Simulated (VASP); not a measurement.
# MnI2 (P-3m1) in VASP: single point with PBEsol

Aim: the single point of MnI2 with PBEsol.

Program: VASP 6.6.1. These are calculated values, not measurements. Logs are shortened: lines on timing, memory, paths and dates and some standing lists are left out, and cuts for length are marked.

## 1. The cell of the first run

Symmetry: P-3m1, No. 164, trigonal system. The conventional cell has a = 4.139 Å, b = 4.139 Å, c = 6.786 Å, α = 90.00°, β = 90.00°, γ = 120.00°. Within 3.8 Å of Mn (site symmetry -3m) lie 6 I at 2.88 Å. Within 3.8 Å of I (site symmetry 3m) lie 3 Mn at 2.88 Å.

## 2. Single point, PBEsol, collinear spin, ferromagnetic start (strain hydro of -0.005, then relaxed in part)

Contents of INCAR:

```
PREC     = Accurate       # precision mode
ENCUT    = 520            # plane-wave cutoff, eV
EDIFF    = 1E-6           # SCF threshold, eV
ISMEAR   = 0              # smearing method
SIGMA    = 0.01           # smearing width, eV
LREAL    = F              # projectors in reciprocal space
LASPH    = T              # aspherical terms in the spheres
NELM     = 150            # most SCF steps
ALGO     = Normal         # electronic algorithm
ISIF     = 2              # what is computed and relaxed
LWAVE    = F              # write WAVECAR
LCHARG   = F              # write CHGCAR
ISPIN    = 2              # spin polarisation
MAGMOM   = 4.88 0.11 0.11 # initial moments
LORBIT   = 11             # projections on sites
LMAXMIX  = 4              # l up to which the mixer works
GGA      = PS             # functional
NBANDS   = 24             # bands
```

Contents of KPOINTS:

```
regular mesh
0
Gamma
  6 6 4
```

Contents of POSCAR:

```
MnI2
1.0
    4.1392001840      0.0000000000      0.0000000000
   -2.0696000920      3.5846525107      0.0000000000
    0.0000000000      0.0000000000      6.7859000000
Mn I
1 2
Direct
    0.0000000000      0.0000000000      0.0000000000
    0.3333333333      0.6666666667      0.2365448908
    0.6666666667      0.3333333333      0.7634551092
```

Potentials or basis: VASP PAW PBE potentials, release 64 (Mn_pv, I).

The run is started by

```sh
> cat potpaw_PBE.64/Mn_pv/POTCAR potpaw_PBE.64/I/POTCAR > POTCAR
> mpirun -np 1 vasp_std > vasp.out
```

OUTCAR:

```text
PREC = Accurate
   ENCUT = 520
   EDIFF = 1E-6
   ISMEAR = 0
   LREAL = F
   LASPH = T
   NELM = 150
   ISIF = 2
   ISPIN = 2
   LORBIT = 11
   GGA = PS

 ion  position               nearest neighbor table
   1  0.000  0.000  0.000-   2 2.88   3 2.88   3 2.88   2 2.88   3 2.88   2 2.88
   2  0.333  0.667  0.237-   1 2.88   1 2.88   1 2.88
   3  0.667  0.333  0.763-   1 2.88   1 2.88   1 2.88

  LATTYP: Found a hexagonal cell.
 ALAT       =     4.1392001840
 C/A-ratio  =     1.6394230040

  Lattice vectors:

 A1 = (   4.1392001840,   0.0000000000,   0.0000000000)
 A2 = (  -2.0696000920,   3.5846525107,   0.0000000000)
 A3 = (   0.0000000000,   0.0000000000,   6.7859000000)

Analysis of symmetry for initial positions (statically):
=====================================================================
 Subroutine PRICEL returns:
 Original cell was already a primitive cell.

 Routine SETGRP: Setting up the symmetry group for a
 hexagonal supercell.

 Subroutine GETGRP returns: Found 12 space group operations
 (whereof 12 operations were pure point group operations)
 out of a pool of 24 trial point group operations.

The static configuration has the point symmetry D_3d.

Analysis of symmetry for dynamics (positions and initial velocities):
=====================================================================
 Subroutine PRICEL returns:
 Original cell was already a primitive cell.

 Routine SETGRP: Setting up the symmetry group for a
 hexagonal supercell.

 Subroutine GETGRP returns: Found 12 space group operations
 (whereof 12 operations were pure point group operations)
 out of a pool of 24 trial point group operations.

The dynamic configuration has the point symmetry D_3d.

Analysis of structural, dynamic, and magnetic symmetry:
=====================================================================
 Subroutine PRICEL returns:
 Original cell was already a primitive cell.

 Routine SETGRP: Setting up the symmetry group for a
 hexagonal supercell.

 Subroutine GETGRP returns: Found 12 space group operations
 (whereof 12 operations were pure point group operations)
 out of a pool of 24 trial point group operations.

The overall configuration has the point symmetry D_3d.

 Subroutine INISYM returns: Found 12 space group operations
 (whereof 12 operations are pure point group operations),
 and found     1 'primitive' translations

----------------------------------------------------------------------------------------

                                     Primitive cell

  volume of cell :     100.6864

  direct lattice vectors                    reciprocal lattice vectors
     4.139200184  0.000000000  0.000000000     0.241592568  0.139483534  0.000000000
    -2.069600092  3.584652511  0.000000000     0.000000000  0.278967068  0.000000000
     0.000000000  0.000000000  6.785900000     0.000000000  0.000000000  0.147364388

  length of vectors
     4.139200184  4.139200184  6.785900000     0.278967068  0.278967068  0.147364388

  position of ions in fractional coordinates (direct lattice)
     0.000000000  0.000000000  0.000000000
     0.333333333  0.666666667  0.236544891
     0.666666667  0.333333333  0.763455109

  ion indices of the primitive-cell ions
   primitive index   ion index
                 1           1
                 2           2
                 3           3

----------------------------------------------------------------------------------------

 KPOINTS: regular mesh

Automatic generation of k-mesh.
 Grid dimensions read from file:
 generate k-points for:    6    6    4

 Generating k-lattice:

  Cartesian coordinates                     Fractional coordinates (reciprocal lattice)
     0.040265428  0.023247256  0.000000000     0.166666667 -0.000000000  0.000000000
     0.000000000  0.046494511  0.000000000     0.000000000  0.166666667  0.000000000
     0.000000000  0.000000000  0.036841097     0.000000000  0.000000000  0.250000000

  Length of vectors
     0.046494511  0.046494511  0.036841097

  Shift w.r.t. Gamma in fractional coordinates (k-lattice)
     0.000000000  0.000000000  0.000000000

 Subroutine IBZKPT returns following result:
 ===========================================

 Found     24 irreducible k-points:

 Following reciprocal coordinates:
            Coordinates               Weight
  0.000000  0.000000  0.000000      1.000000
  0.166667  0.000000  0.000000      6.000000
  0.333333  0.000000  0.000000      6.000000
  0.500000  0.000000  0.000000      3.000000
  0.166667  0.166667  0.000000      6.000000
  0.333333  0.166667  0.000000     12.000000
[... 16 lines left out ...]
  0.333333  0.166667  0.500000     12.000000
  0.333333  0.333333  0.500000      2.000000
   k-points           NKPTS =     24   k-points in BZ     NKDIM =     24   number of bands    NBANDS=     24
   number of dos      NEDOS =    301   number of ions     NIONS =      3
   total plane-waves  NPLWV =  51200
   dimension x,y,z NGX =    32 NGY =   32 NGZ =   50
   dimension x,y,z NGXF=    64 NGYF=   64 NGZF=  100
   ions per type =               1   2
   NGX,Y,Z   is equivalent  to a cutoff of  12.85, 12.85, 12.25 a.u.
   NGXF,Y,Z  is equivalent  to a cutoff of  25.70, 25.70, 24.50 a.u.
 SYSTEM =  unknown system
   PREC   = accura    normal or accurate (medium, high low for compatibility)
   ISTART =      0    job   : 0-new  1-cont  2-samecut
   ICHARG =      2    charge: 1-file 2-atom 10-const
   ISPIN  =      2    spin polarized calculation?
   LNONCOLLINEAR =      F non collinear calculations
   LSORBIT =      F    spin-orbit coupling
   LASPH  =      T    aspherical Exc in radial PAW
   ENCUT  =  520.0 eV  38.22 Ry    6.18 a.u.   7.70  7.70 12.62*2*pi/ulx,y,z
   NELM   =    150;   NELMIN=  2; NELMDL= -5     # of ELM steps
   EDIFF  = 0.1E-05   stopping-criterion for ELM
   LREAL  =      F    real-space projection
   EDIFFG = 0.1E-04   stopping-criterion for IOM
   NSW    =      0    number of steps for IOM
   IBRION =     -1    ionic relax: 0-MD 1-quasi-New 2-CG
   NFREE  =      0    steps in history (QN), initial steepest desc. (CG)
   ISIF   =      2    stress and relaxation
   ISYM   =      2    0-nonsym 1-usesym 2-fastsym
   POTIM  = 0.5000    time-step for ionic-motion
   TEBEG  =    0.0;   TEEND  =   0.0 temperature during run
   PSTRESS=    0.0 pullay stress
   NELECT =      27.0000    total number of electrons
   NUPDOWN=      -1.0000    fix difference up-down
   EMIN   =  10.00;   EMAX   =-10.00  energy-range for DOS
   EFERMI =   0.00;   METHOD = LEGACY
   ISMEAR =     0;   SIGMA  =   0.01  broadening in eV -4-tet -1-fermi 0-gaus
   EFERMI_NEDOS =   21; number of points for ismear=-14 and -15
   IALGO  =     38    algorithm
   IMIX   =      4    mixing-type and parameters
     AMIX     =   0.40;   BMIX     =  1.00
     AMIX_MAG =   1.60;   BMIX_MAG =  1.00
  volume/ion in A,a.u.               =      33.56       226.49
  Fermi-wavevector in a.u.,A,eV,Ry     =   1.055697  1.994977 15.163628  1.114495
  Thomas-Fermi vector in A             =   2.190904
   LORBIT       =     11    0 simple, 1 ext, 2 COOP (PROOUT), +10 PAW based schemes
   GGA     = PS    functional components
   LHFCALC =     F    Hartree Fock is set to
   AEXX    =    0.0000 exact exchange contribution
   IVDW    =     0    specifies the selected vdW correction
   LEPSILON=     F    determine dielectric tensor
   LRPA    =     F    only Hartree local field effects (RPA)
 spin polarized calculation
 Gauss-broadening in eV      SIGMA  =   0.01
  energy-cutoff  :      520.00
  volume of cell :      100.69
 maximum number of plane-waves:      2743
 NGX is ok and might be reduce to    32
   NGX = 15   NGY = 15   NGZ = 25

 number of electron      27.0000020 magnetization       5.0000757

 Free energy of the ion-electron system (eV)
  ---------------------------------------------------
  ext. energy  EPLUGINS =         0.00000000
  ---------------------------------------------------
  free energy    TOTEN  =       -14.24105994 eV

  energy without entropy =      -14.24105994  energy(sigma->0) =      -14.24105994

 E-fermi :   3.8655     XC(G=0):  -8.7738

 val. band max:        3.6945625264   @ k =   0.0000   0.0000   0.5000
 cond. band min:       4.6737674169   @ k =   0.5000   0.0000   0.0000
 fundamental gap:      0.9792048905
 Fermi energy:         3.8655447474

 spin component 1

 k-point     1 :       0.0000    0.0000    0.0000
  band No.  band energies     occupation
      1     -46.3917      1.00000
      2     -46.3886      1.00000
      3     -46.3886      1.00000
      4      -9.5501      1.00000
      5      -8.7182      1.00000
      6      -1.1792      1.00000
[... 16 lines left out ...]
     23      12.1648      0.00000
     24      12.8381      0.00000

 k-point     2 :       0.1667    0.0000    0.0000
  band No.  band energies     occupation
      1     -46.3916      1.00000
      2     -46.3889      1.00000
      3     -46.3887      1.00000
      4      -9.3963      1.00000
      5      -8.6636      1.00000
      6      -0.9594      1.00000
[... 16 lines left out ...]
     23      12.0062      0.00000
     24      12.2159      0.00000
[... 565 lines left out ...]
     23      12.4666      0.00000
     24      12.6955      0.00000

 k-point    24 :       0.3333    0.3333    0.5000
  band No.  band energies     occupation
      1     -46.3915      1.00000
      2     -46.3895      1.00000
      3     -46.3895      1.00000
      4      -8.6090      1.00000
      5      -8.6090      1.00000
      6      -0.7954      1.00000
[... 16 lines left out ...]
     23      11.9793      0.00000
     24      11.9793      0.00000
 Fermi energy:         3.8655447474

 spin component 2

 k-point     1 :       0.0000    0.0000    0.0000
  band No.  band energies     occupation
      1     -41.7980      1.00000
      2     -41.7980      1.00000
      3     -41.7937      1.00000
      4      -9.3877      1.00000
      5      -8.5967      1.00000
      6      -0.7165      1.00000
[... 16 lines left out ...]
     23      12.8341      0.00000
     24      13.5262      0.00000

 k-point     2 :       0.1667    0.0000    0.0000
  band No.  band energies     occupation
      1     -41.7985      1.00000
      2     -41.7981      1.00000
      3     -41.7936      1.00000
      4      -9.2403      1.00000
      5      -8.5396      1.00000
      6      -0.5018      1.00000
[... 16 lines left out ...]
     23      12.4977      0.00000
     24      12.6846      0.00000
[... 565 lines left out ...]
     23      12.8591      0.00000
     24      13.0781      0.00000

 k-point    24 :       0.3333    0.3333    0.5000
  band No.  band energies     occupation
      1     -41.7993      1.00000
      2     -41.7993      1.00000
      3     -41.7933      1.00000
      4      -8.4812      1.00000
      5      -8.4812      1.00000
      6      -0.2724      1.00000
[... 16 lines left out ...]
     23      12.2760      0.00000
     24      12.4164      0.00000

------------------------ aborting loop because EDIFF is reached ----------------------------------------

  FORCE on cell =-STRESS in cart. coord.  units (eV):
  Direction    XX          YY          ZZ          XY          YZ          ZX
  --------------------------------------------------------------------------------------
  -------------------------------------------------------------------------------------
  Total       -0.6175941     -0.6175941      0.0726470     -0.0000000      0.0000000      0.0000000
  in kB       -9.8274936     -9.8274936      1.1559991     -0.0000000      0.0000000      0.0000000
  external PRESSURE =      -6.1663293 kB  Pullay stress =       0.0000000 kB

 VOLUME and BASIS-vectors are now :
 -----------------------------------------------------------------------------
  energy-cutoff  :      520.00
  volume of cell :      100.69
      direct lattice vectors                 reciprocal lattice vectors
     4.139200184  0.000000000  0.000000000     0.241592568  0.139483534  0.000000000
    -2.069600092  3.584652511  0.000000000     0.000000000  0.278967068  0.000000000
     0.000000000  0.000000000  6.785900000     0.000000000  0.000000000  0.147364388

 POSITION                                       TOTAL-FORCE (eV/Angst)
 -----------------------------------------------------------------------------------
      0.00000      0.00000      0.00000        -0.000000      0.000000      0.000000
     -0.00000      2.38977      1.60517        -0.000000      0.000000      0.005209
      2.06960      1.19488      5.18073         0.000000      0.000000     -0.005209
 -----------------------------------------------------------------------------------
    total drift:                               -0.000000     -0.000000      0.000000

  FREE ENERGIE OF THE ION-ELECTRON SYSTEM (eV)
  ---------------------------------------------------
  free  energy   TOTEN  =       -14.2410599436 eV

  energy  without entropy=      -14.2410599436  energy(sigma->0) =      -14.24105994

 total charge

# of ion       s       p       d       tot
------------------------------------------
    1        0.215   6.153   4.918  11.286
    2        1.508   2.774   0.021   4.303
    3        1.508   2.774   0.021   4.303
--------------------------------------------------
tot          3.231  11.700   4.960  19.891

 magnetization (x)

# of ion       s       p       d       tot
------------------------------------------
    1        0.038   0.029   4.282   4.349
    2        0.009   0.087   0.006   0.102
    3        0.009   0.087   0.006   0.102
--------------------------------------------------
tot          0.056   0.203   4.295   4.554
```

Wall time 70 s (1 thread of Intel Xeon Platinum 8488C (Sapphire Rapids), shared host); peak memory 0.3 GiB.

What came out:

```yaml
Free_energy: -14.2411 eV
Pressure: -0.6 GPa
Largest_force: 0.005 eV/Å
Band_gap_on_the_k_mesh: 0.98 eV (least direct gap 1.10 eV)
Net_moment: 5.00 μB per cell
Site_moments: Mn +4.35; I +0.10 μB
Valence_electrons_inside_the_program's_atomic_spheres: Mn 11.29; I 4.30
```

Forces in eV/Å, atoms in the order of the input:
```
Mn   0.000  0.000  0.000
I    0.000  0.000  0.005
I    0.000  0.000 -0.005
```

Stress tensor (GPa, compression positive):
```
-0.98  0.00  0.00
 0.00 -0.98  0.00
 0.00  0.00  0.12
```

Levels at points of the mesh, in eV from the valence-band top:
Spin up:
```tsv
k point	band 14	band 15	band 16	band 17	band 18	band 19
(0.00, 0.00, 0.00)	-0.90	-0.11	-0.11	2.72	3.68	5.79
(0.50, 0.00, 0.00)	-2.38	-0.57	-0.12	2.86	4.37	5.30
(0.00, 0.00, 0.50)	-1.18	0.00	0.00	3.81	3.90	5.61
(0.50, 0.00, 0.50)	-2.10	-0.39	-0.36	2.63	4.24	5.19
```
Spin down:
```csv
k point,band 9,band 10,band 11,band 12,band 13,band 14
"(0.00, 0.00, 0.00)",-0.92,-0.92,-0.77,1.25,1.25,1.40
"(0.50, 0.00, 0.00)",-2.26,-2.15,-1.94,0.98,1.63,1.63
"(0.00, 0.00, 0.50)",-1.99,-1.02,-1.02,1.25,1.25,1.43
"(0.50, 0.00, 0.50)",-2.09,-2.08,-1.90,0.98,1.63,1.65
```

Caveat: the cell differs from its parent crystal (strain hydro of -0.005, then relaxed in part); the PAW data sets were made with another functional, which shifts forces and pressure a little; spin-orbit coupling is left out, which moves the levels of the heavy elements; this functional lacks dispersion, which binds the layers, so the pressure and a relaxed spacing across them are unreliable.
